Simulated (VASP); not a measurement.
## MoSe2: what moves the LDA gap besides the functional

Aim: test what besides the functional moves the gap of MoSe2. The starting structure is a cell with measured lattice constants from the literature and the atomic positions of a computed structure of the Materials Project. The atoms were first relaxed with LDA in that cell, in a run that isn't shown, and the relaxed structure is the one below.

Calculated with VASP 6.6.1; Kohn-Sham DFT with plane waves and PAW; LDA.

## Step 1: Starting point

The structure is hexagonal, space group P6_3/mmc (No. 194). Conventional cell: a = 3.288 Å, b = 3.288 Å, c = 12.925 Å, α = 90.00°, β = 90.00°, γ = 120.00°. Mo has 6 Se at 2.51 Å nearest. Nearest to Se lie 3 Mo at 2.51 Å. Farther neighbours and most contacts between anions are not listed.

## Step 2: Reference bands

INCAR

```
SYSTEM = MoSe2
PREC = Accurate
ENCUT = 350
EDIFF = 1E-06
NELM = 100
ISMEAR = 0
SIGMA = 0.03
LREAL = .FALSE.
ALGO = Normal
GGA = CA
NBANDS = 42
LASPH = .TRUE.
LORBIT = 11
LWAVE = .FALSE.
LCHARG = .FALSE.
KPAR = 8
```

POSCAR

```
MoSe2
1.0
    3.2875002100      0.0000000000      0.0000000000
   -1.6437501050      2.8470586968      0.0000000000
    0.0000000000      0.0000000000     12.9255000000
Mo Se
2 4
Direct
    0.3333333333      0.6666666667      0.2500000000
    0.6666666667      0.3333333333      0.7500000000
    0.6666666667      0.3333333333      0.1223857582
    0.3333333333      0.6666666667      0.6223857582
    0.6666666667      0.3333333333      0.3776142418
    0.3333333333      0.6666666667      0.8776142418
```

KPOINTS

```
Automatic mesh
0
Gamma
9 9 2
0 0 0
```

KPOINTS_OPT

```
Line mode
8
Line-mode
Reciprocal
  0.00000000   0.00000000   0.00000000 GAMMA
  0.50000000   0.00000000   0.00000000 M

  0.50000000   0.00000000   0.00000000 M
  0.33333333   0.33333333   0.00000000 K

  0.33333333   0.33333333   0.00000000 K
  0.00000000   0.00000000   0.00000000 GAMMA

  0.00000000   0.00000000   0.00000000 GAMMA
  0.00000000   0.00000000   0.50000000 A

  0.00000000   0.00000000   0.50000000 A
  0.50000000   0.00000000   0.50000000 L

  0.50000000   0.00000000   0.50000000 L
  0.33333333   0.33333333   0.50000000 H

  0.33333333   0.33333333   0.50000000 H
  0.00000000   0.00000000   0.50000000 A

  0.50000000   0.00000000   0.50000000 L
  0.50000000   0.00000000   0.00000000 M

  0.33333333   0.33333333   0.00000000 K
  0.33333333   0.33333333   0.50000000 H
```

Potentials, in the order of the species: Mo_sv and Se (LDA family, release 64).

Run with:

```bash
$ mpirun -np 8 vasp_std
```

The log of the run:

```text
[banner, memory and clock lines left out]
running    8 mpi-ranks, on    1 nodes
 distrk:  each k-point on    1 cores,    8 groups
 distr:  one band on    1 cores,    1 groups

 POSCAR found type information on POSCAR MoSe
 POSCAR found :  2 types and       6 ions
|                                                                             |
|           W    W    AA    RRRRR   N    N  II  N    N   GGGG   !!!           |
|           W    W   A  A   R    R  NN   N  II  NN   N  G    G  !!!           |
|           W    W  A    A  R    R  N N  N  II  N N  N  G       !!!           |
|           W WW W  AAAAAA  RRRRR   N  N N  II  N  N N  G  GGG   !            |
|           WW  WW  A    A  R   R   N   NN  II  N   NN  G    G                |
|           W    W  A    A  R    R  N    N  II  N    N   GGGG   !!!           |
|                                                                             |
|     For optimal performance we recommend to set                             |
|       NCORE = 2 up to number-of-cores-per-socket                            |
|     NCORE specifies how many cores store one orbital (NPAR=cpu/NCORE).      |
|     This setting can greatly improve the performance of VASP for DFT.       |
|     The default, NCORE=1 might be grossly inefficient on modern             |
|     multi-core architectures or massively parallel machines. Do your        |
|     Unfortunately you need to use the default for GW and RPA                |
|     calculations (for HF NCORE is supported but not extensively tested      |
|     yet).                                                                   |
|                                                                             |

 LDA part: xc-table for (Slater(with rela. corr.)+CA(PZ))
 , standard interpolation
 POSCAR, INCAR and KPOINTS ok, starting setup
 FFT: planning ... GRIDC
 FFT: planning ... GRID_SOFT
 FFT: planning ... GRID
 WAVECAR not read
 entering main loop
       N       E                     dE             d eps       ncg     rms          rms(c)
DAV:   1     0.340006063754E+03    0.34001E+03   -0.22850E+04  2296   0.849E+02
DAV:   2    -0.303154623165E+02   -0.37032E+03   -0.35472E+03  2342   0.271E+02
DAV:   3    -0.471405395689E+02   -0.16825E+02   -0.16570E+02  2414   0.530E+01
DAV:   4    -0.473212066066E+02   -0.18067E+00   -0.18048E+00  2388   0.569E+00
DAV:   5    -0.473225292228E+02   -0.13226E-02   -0.13223E-02  2364   0.499E-01    0.265E+01
DAV:   6    -0.459607555168E+02    0.13618E+01   -0.61273E+00  2184   0.161E+01    0.714E+00
DAV:   7    -0.455877399953E+02    0.37302E+00   -0.35610E+00  2078   0.114E+01    0.714E+00
DAV:   8    -0.452419970165E+02    0.34574E+00   -0.48026E-01  2208   0.478E+00    0.143E+00
DAV:   9    -0.452409695685E+02    0.10274E-02   -0.64025E-02  2324   0.963E-01    0.673E-01
DAV:  10    -0.452385257759E+02    0.24438E-02   -0.83474E-03  2238   0.550E-01    0.868E-02
DAV:  11    -0.452385347115E+02   -0.89357E-05   -0.60161E-04  2242   0.105E-01    0.413E-02
DAV:  12    -0.452385321369E+02    0.25747E-05   -0.42766E-05  2328   0.244E-02    0.308E-02
DAV:  13    -0.452385308502E+02    0.12867E-05   -0.37371E-05  2228   0.332E-02    0.237E-02
DAV:  14    -0.452385299463E+02    0.90384E-06   -0.45976E-06  1992   0.127E-02
   1 F= -.45238530E+02 E0= -.45238530E+02  d E =-.255562E-20
 Start KPOINTS_OPT (optional k-point list driver)
k-point batch [1-24\72]
       N       E                     dE             ncg
DAV:   1    -0.340695937286E+04   -0.29579E+05     2352
DAV:   2    -0.121955704622E+05   -0.87886E+04     2364
DAV:   3    -0.125824337912E+05   -0.38686E+03     2386
DAV:   4    -0.125865425752E+05   -0.41088E+01     2320
DAV:   5    -0.125865715862E+05   -0.29011E-01     2378
DAV:   6    -0.125865719530E+05   -0.36679E-03     2358
DAV:   7    -0.125865719592E+05   -0.62154E-05     2208
DAV:   8    -0.125865719594E+05   -0.19956E-06     1704
[...]
k-point batch [49-72\72]
       N       E                     dE             ncg
DAV:   1    -0.369658602064E+04   -0.37675E+05     2312
DAV:   2    -0.122951379463E+05   -0.85986E+04     2314
DAV:   3    -0.126623222336E+05   -0.36718E+03     2388
DAV:   4    -0.126661771936E+05   -0.38550E+01     2284
DAV:   5    -0.126662030226E+05   -0.25829E-01     2318
DAV:   6    -0.126662033441E+05   -0.32154E-03     2312
DAV:   7    -0.126662033495E+05   -0.54266E-05     2086
DAV:   8    -0.126662033497E+05   -0.18529E-06     1712
```

Elapsed: 23 s, on 8 MPI ranks of Intel Xeon Platinum 8559C (Emerald Rapids), shared host; peak memory 1.8 GiB.

Lines that name or quote the potential files are left out of all logs, and their timing lines are given in words.

Parts of OUTCAR (step 2):

```text
ion  position               nearest neighbor table
   1  0.333  0.667  0.250-   3 2.51   5 2.51   3 2.51   5 2.51   3 2.51   5 2.51
   2  0.667  0.333  0.750-   4 2.51   6 2.51   4 2.51   6 2.51   4 2.51   6 2.51
   3  0.667  0.333  0.122-   1 2.51   1 2.51   1 2.51
   4  0.333  0.667  0.622-   2 2.51   2 2.51   2 2.51
   5  0.667  0.333  0.378-   1 2.51   1 2.51   1 2.51
   6  0.333  0.667  0.878-   2 2.51   2 2.51   2 2.51

  LATTYP: Found a hexagonal cell.
 ALAT       =     3.2875002100
 C/A-ratio  =     3.9317107755

 Subroutine GETGRP returns: Found 24 space group operations
 (whereof 12 operations were pure point group operations)

The static configuration has the point symmetry D_3d.
 The point group associated with its full space group is D_6h.

 Found     24 irreducible k-points:

   k-points           NKPTS =     24   k-points in BZ     NKDIM =     24   number of bands    NBANDS=     42

   dimension x,y,z NGX =    20 NGY =   20 NGZ =   80
   dimension x,y,z NGXF=    40 NGYF=   40 NGZF=  160

   ENCUT  =  350.0 eV  25.72 Ry    5.07 a.u.   5.01  5.01 19.72*2*pi/ulx,y,z

   NELECT =      52.0000    total number of electrons

 k-points in reciprocal lattice and weights: Automatic mesh
   0.00000000  0.00000000  0.00000000       0.006
   0.11111111 -0.00000000  0.00000000       0.037
   0.22222222 -0.00000000  0.00000000       0.037
   0.33333333 -0.00000000  0.00000000       0.037
   0.44444444 -0.00000000  0.00000000       0.037
   0.11111111  0.11111111  0.00000000       0.037
   0.22222222  0.11111111  0.00000000       0.074
   0.33333333  0.11111111  0.00000000       0.074
   0.44444444  0.11111111  0.00000000       0.037
[...]
0.33333333  0.22222222  0.50000000       0.074
   0.33333333  0.33333333  0.50000000       0.012

 average (electrostatic) potential at core
       1 -75.4687       2 -75.4687       3 -58.1010       4 -58.1010       5 -58.1010
       6 -58.1010

 E-fermi :   6.6549

 k-point     1 :       0.0000    0.0000    0.0000
  band No.  band energies     occupation
    ...
     22       4.8573      2.00000
     23       4.8573      2.00000
     24       5.3395      2.00000
     25       5.6630      2.00000
     26       6.4694      2.00000
     27       8.9193      0.00000
     28       8.9193      0.00000
     29       8.9814      0.00000
     30       8.9814      0.00000
     31       9.1327      0.00000
    ...

 k-point     2 :       0.1111   -0.0000    0.0000
  band No.  band energies     occupation
    ...
     22       4.5914      2.00000
     23       4.8666      2.00000
     24       5.3698      2.00000
     25       5.8483      2.00000
     26       6.1721      2.00000
     27       8.5340      0.00000
     28       8.5431      0.00000
     29       8.6463      0.00000
     30       8.8020      0.00000
     31       8.8553      0.00000
    ...

 k-point     3 :       0.2222   -0.0000    0.0000
  band No.  band energies     occupation
    ...
     22       4.4675      2.00000
     23       4.5433      2.00000
     24       5.2493      2.00000
     25       5.3508      2.00000
     26       5.4185      2.00000
     27       7.6767      0.00000
     28       8.3251      0.00000
     29       8.3371      0.00000
     30       8.5035      0.00000
     31       8.5889      0.00000
    ...

  Total       -2.2520581     -2.2520581     -0.9073404     -0.0000000      0.0000000      0.0000000
  in kB      -29.8250109    -29.8250109    -12.0163135     -0.0000000      0.0000000      0.0000000
  external PRESSURE =     -23.8887784 kB  Pullay stress =       0.0000000 kB

  energy-cutoff  :      350.00
  volume of cell :      120.98
      direct lattice vectors                 reciprocal lattice vectors
     3.287500210  0.000000000  0.000000000     0.304182490  0.175619843  0.000000000
    -1.643750105  2.847058697  0.000000000     0.000000000  0.351239685  0.000000000
     0.000000000  0.000000000 12.925500000     0.000000000  0.000000000  0.077366446

 POSITION                                       TOTAL-FORCE (eV/Angst)
 -----------------------------------------------------------------------------------
     -0.00000      1.89804      3.23137        -0.000000      0.000000      0.000000
      1.64375      0.94902      9.69412         0.000000     -0.000000      0.000000
      1.64375      0.94902      1.58190         0.000000     -0.000000      0.000239
     -0.00000      1.89804      8.04465        -0.000000      0.000000      0.000239
      1.64375      0.94902      4.88085         0.000000     -0.000000     -0.000239
     -0.00000      1.89804     11.34360        -0.000000      0.000000     -0.000239
 -----------------------------------------------------------------------------------
    total drift:                                0.000000     -0.000000      0.000000

  FREE ENERGIE OF THE ION-ELECTRON SYSTEM (eV)
  ---------------------------------------------------
  free  energy   TOTEN  =       -45.2385299463 eV

  energy  without entropy=      -45.2385299463  energy(sigma->0) =      -45.23852995

 total charge
# of ion       s       p       d       tot
------------------------------------------
    1        2.282   6.192   3.989  12.462
    2        2.282   6.192   3.989  12.462
    3        1.482   2.333   0.067   3.882
    4        1.482   2.333   0.067   3.882
    5        1.482   2.333   0.067   3.882
    6        1.482   2.333   0.067   3.882
--------------------------------------------------
tot         10.493  21.715   8.244  40.452

[... 3 further parts left out ...]
```

Spin-orbit coupling is off here; it would split degenerate levels. At this level the cell is under a tension of 2.4 GPa, so at these settings it is away from equilibrium.

The reference gap is 0.779 eV.

## Step 3: Bands with cell and atoms relaxed by LDA

Against step 2 the input has another starting structure. The cell comes from a relaxation at this level, not shown (116.73 Å³).

INCAR is that of step 2.

POSCAR

```
MoSe2
1.0
    3.2515784105      0.0000000000      0.0000000000
   -1.6257892052      2.8159495059      0.0000000000
    0.0000000000      0.0000000000     12.7480869527
Mo Se
2 4
Direct
    0.3333333333      0.6666666667      0.2500000000
    0.6666666667      0.3333333333      0.7500000000
    0.6666666667      0.3333333333      0.1197616084
    0.3333333333      0.6666666667      0.6197616084
    0.6666666667      0.3333333333      0.3802383916
    0.3333333333      0.6666666667      0.8802383916
```

KPOINTS is that of step 2.

KPOINTS_OPT is that of step 2.

Run with:

```bash
$ mpirun -np 8 vasp_std
```

The log of the run:

```text
[banner, memory and clock lines left out]
running    8 mpi-ranks, on    1 nodes
[...]
[... a notice as in an earlier step ...]

 LDA part: xc-table for (Slater(with rela. corr.)+CA(PZ))
 , standard interpolation
 POSCAR, INCAR and KPOINTS ok, starting setup
[...]
entering main loop
       N       E                     dE             d eps       ncg     rms          rms(c)
DAV:   1     0.342745496034E+03    0.34275E+03   -0.22808E+04  2248   0.853E+02
DAV:   2    -0.311797052996E+02   -0.37393E+03   -0.35919E+03  2338   0.275E+02
DAV:   3    -0.471165246394E+02   -0.15937E+02   -0.15711E+02  2400   0.526E+01
DAV:   4    -0.472791754278E+02   -0.16265E+00   -0.16251E+00  2320   0.547E+00
[...]
DAV:  13    -0.452642855873E+02   -0.90137E-06   -0.27762E-05  2258   0.282E-02    0.244E-02
DAV:  14    -0.452642844453E+02    0.11420E-05   -0.47079E-06  1952   0.130E-02    0.216E-03
DAV:  15    -0.452642844920E+02   -0.46665E-07   -0.19634E-07  1108   0.181E-03
   1 F= -.45264284E+02 E0= -.45264284E+02  d E =-.326700E-56
 Start KPOINTS_OPT (optional k-point list driver)
k-point batch [1-24\72]
       N       E                     dE             ncg
DAV:   1    -0.266788710434E+04   -0.29022E+05     2296
DAV:   2    -0.117028102641E+05   -0.90349E+04     2362
DAV:   3    -0.120782326525E+05   -0.37542E+03     2420
DAV:   4    -0.120819732024E+05   -0.37405E+01     2344
DAV:   5    -0.120819985975E+05   -0.25395E-01     2406
DAV:   6    -0.120819989129E+05   -0.31543E-03     2344
DAV:   7    -0.120819989183E+05   -0.53875E-05     2182
DAV:   8    -0.120819989185E+05   -0.17072E-06     1708
[...]
k-point batch [49-72\72]
       N       E                     dE             ncg
DAV:   1    -0.293695373848E+04   -0.36639E+05     2280
DAV:   2    -0.117810459633E+05   -0.88441E+04     2330
DAV:   3    -0.121629891768E+05   -0.38194E+03     2384
DAV:   4    -0.121668981668E+05   -0.39090E+01     2250
DAV:   5    -0.121669229223E+05   -0.24756E-01     2360
DAV:   6    -0.121669232097E+05   -0.28736E-03     2280
DAV:   7    -0.121669232145E+05   -0.47563E-05     2060
DAV:   8    -0.121669232146E+05   -0.17122E-06     1666
```

Wall time 24 s (8 MPI ranks); peak memory 1.8 GiB.

OUTCAR, selected parts (step 3):

```text
  Total       -0.2481970     -0.2481970     -0.2468652     -0.0000000      0.0000000     -0.0000000
  in kB       -3.4067712     -3.4067712     -3.3884914     -0.0000000      0.0000000     -0.0000000
  external PRESSURE =      -3.4006780 kB  Pullay stress =       0.0000000 kB

 POSITION                                       TOTAL-FORCE (eV/Angst)
 -----------------------------------------------------------------------------------
     -0.00000      1.87730      3.18702        -0.000000     -0.000000      0.000000
      1.62579      0.93865      9.56107        -0.000000      0.000000      0.000000
      1.62579      0.93865      1.52673         0.000000     -0.000000     -0.006871
     -0.00000      1.87730      7.90077         0.000000     -0.000000     -0.006871
      1.62579      0.93865      4.84731        -0.000000     -0.000000      0.006871
     -0.00000      1.87730     11.22136         0.000000      0.000000      0.006871
 -----------------------------------------------------------------------------------
    total drift:                               -0.000000      0.000000     -0.000000

  FREE ENERGIE OF THE ION-ELECTRON SYSTEM (eV)
  ---------------------------------------------------
  free  energy   TOTEN  =       -45.2642844920 eV

  energy  without entropy=      -45.2642844920  energy(sigma->0) =      -45.26428449

[... 1 part as in an earlier step ...]

[... 2 further parts left out ...]
[key lines of the parts left out:]
E-fermi :   7.2160
```

With cell and atoms relaxed by LDA the gap is 0.713 eV, -0.067 eV from the reference.

## Step 4: Bands with no band path

Against step 2 the input has no band path (also changed: NBANDS).

Edit INCAR of step 3 so:

```diff
@@ -10,3 +10,3 @@
 GGA = CA
-NBANDS = 42
+NBANDS = 32
 LASPH = .TRUE.
```

POSCAR

```
MoSe2
1.0
    3.2875002100      0.0000000000      0.0000000000
   -1.6437501050      2.8470586968      0.0000000000
    0.0000000000      0.0000000000     12.9255000000
Mo Se
2 4
Direct
    0.3333333333      0.6666666667      0.2500000000
    0.6666666667      0.3333333333      0.7500000000
    0.6666666667      0.3333333333      0.1223857582
    0.3333333333      0.6666666667      0.6223857582
    0.6666666667      0.3333333333      0.3776142418
    0.3333333333      0.6666666667      0.8776142418
```

KPOINTS is that of step 3.

Run with:

```bash
$ mpirun -np 8 vasp_std
```

The log of the run:

```text
[... set-up lines as in an earlier step ...]
 entering main loop
       N       E                     dE             d eps       ncg     rms          rms(c)
DAV:   1     0.356815712392E+03    0.35682E+03   -0.23642E+04  1800   0.111E+03
DAV:   2    -0.275137935505E+02   -0.38433E+03   -0.37322E+03  1936   0.333E+02
DAV:   3    -0.469537185248E+02   -0.19440E+02   -0.19279E+02  1928   0.658E+01
DAV:   4    -0.473143753678E+02   -0.36066E+00   -0.35982E+00  1824   0.884E+00
[...]
DAV:  12    -0.452385320305E+02    0.19319E-04   -0.85754E-05  1896   0.505E-02    0.232E-02
DAV:  13    -0.452385302201E+02    0.18104E-05   -0.44532E-05  1968   0.358E-02    0.137E-02
DAV:  14    -0.452385299462E+02    0.27388E-06   -0.38999E-06  1560   0.119E-02
   1 F= -.45238530E+02 E0= -.45238530E+02  d E =-.182553E-11
```

Run time: 10 s. Hardware: 8 MPI ranks; peak memory 1.4 GiB.

From OUTCAR (step 4):

```text
  Total       -2.2549464     -2.2549464     -0.9083949      0.0000000      0.0000000     -0.0000000
  in kB      -29.8632624    -29.8632624    -12.0302791      0.0000000      0.0000000     -0.0000000
  external PRESSURE =     -23.9189346 kB  Pullay stress =       0.0000000 kB

 POSITION                                       TOTAL-FORCE (eV/Angst)
 -----------------------------------------------------------------------------------
     -0.00000      1.89804      3.23137         0.000000     -0.000000      0.000000
      1.64375      0.94902      9.69412        -0.000000     -0.000000      0.000000
      1.64375      0.94902      1.58190        -0.000000     -0.000000      0.000388
     -0.00000      1.89804      8.04465         0.000000      0.000000      0.000388
      1.64375      0.94902      4.88085        -0.000000     -0.000000     -0.000388
     -0.00000      1.89804     11.34360         0.000000      0.000000     -0.000388
 -----------------------------------------------------------------------------------
    total drift:                                0.000000     -0.000000      0.000000

  FREE ENERGIE OF THE ION-ELECTRON SYSTEM (eV)
  ---------------------------------------------------
  free  energy   TOTEN  =       -45.2385299462 eV

  energy  without entropy=      -45.2385299462  energy(sigma->0) =      -45.23852995

[... 1 part as in an earlier step ...]

[... 2 further parts left out ...]
[key lines of the parts left out:]
E-fermi :   6.5962
```

With no band path the gap is 0.882 eV, +0.102 eV from the reference, read on the mesh alone.

[end of part 1 of 2]

[Lines on the potential files, build, host, timing and source positions are cut from VASP's logs without a mark.]

[Logs are printed without paths, hosts, clocks, repeated set-up lines and the standing remarks that a program may print on its own settings, such as how far it seeks lower states.]

[Hosts, paths, dates, database ids (printed as entryN), source tags and the programs' standing remarks are cut or masked in the printed files.]
